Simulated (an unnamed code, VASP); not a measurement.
## One calculation of CuPd, two programs

```xyz
2
Lattice="2.9880 0.0000 0.0000 0.0000 2.9880 0.0000 0.0000 0.0000 2.9880" Properties=species:S:1:pos:R:3 pbc="T T T"
Cu    0.0000    0.0000    0.0000
Pd    1.4940    1.4940    1.4940
```

Alike in both runs: task electric field gradients; functional PBE; k mesh 14 × 14 × 14; occupations fermi-dirac, width 0.05 eV; no spin polarisation.

|  | VASP | unnamed code |
| --- | --- | --- |
| version | VASP 6.6.1 | unnamed code |
| potentials or method | VASP PAW PBE potentials, release 64 (Cu, Pd), cutoff 520 eV | all-electron PAW with datasets made for the crystal, scalar-relativistic |

The unnamed code gave:

```
pressure (GPa)                                                 : 4.3
Vzz of the field gradient on the site that differs most (V/Å²) : 0.0
```

Which values does VASP return?

Pressure (GPa): 4.5; Vzz of the field gradient on the site that differs most (V/Å²): 0.0.

The unnamed code ran all-electron here, so the differences hold the error of VASP's frozen core and of both bases. The unnamed code warned: «gradients_without_spin_orbit».
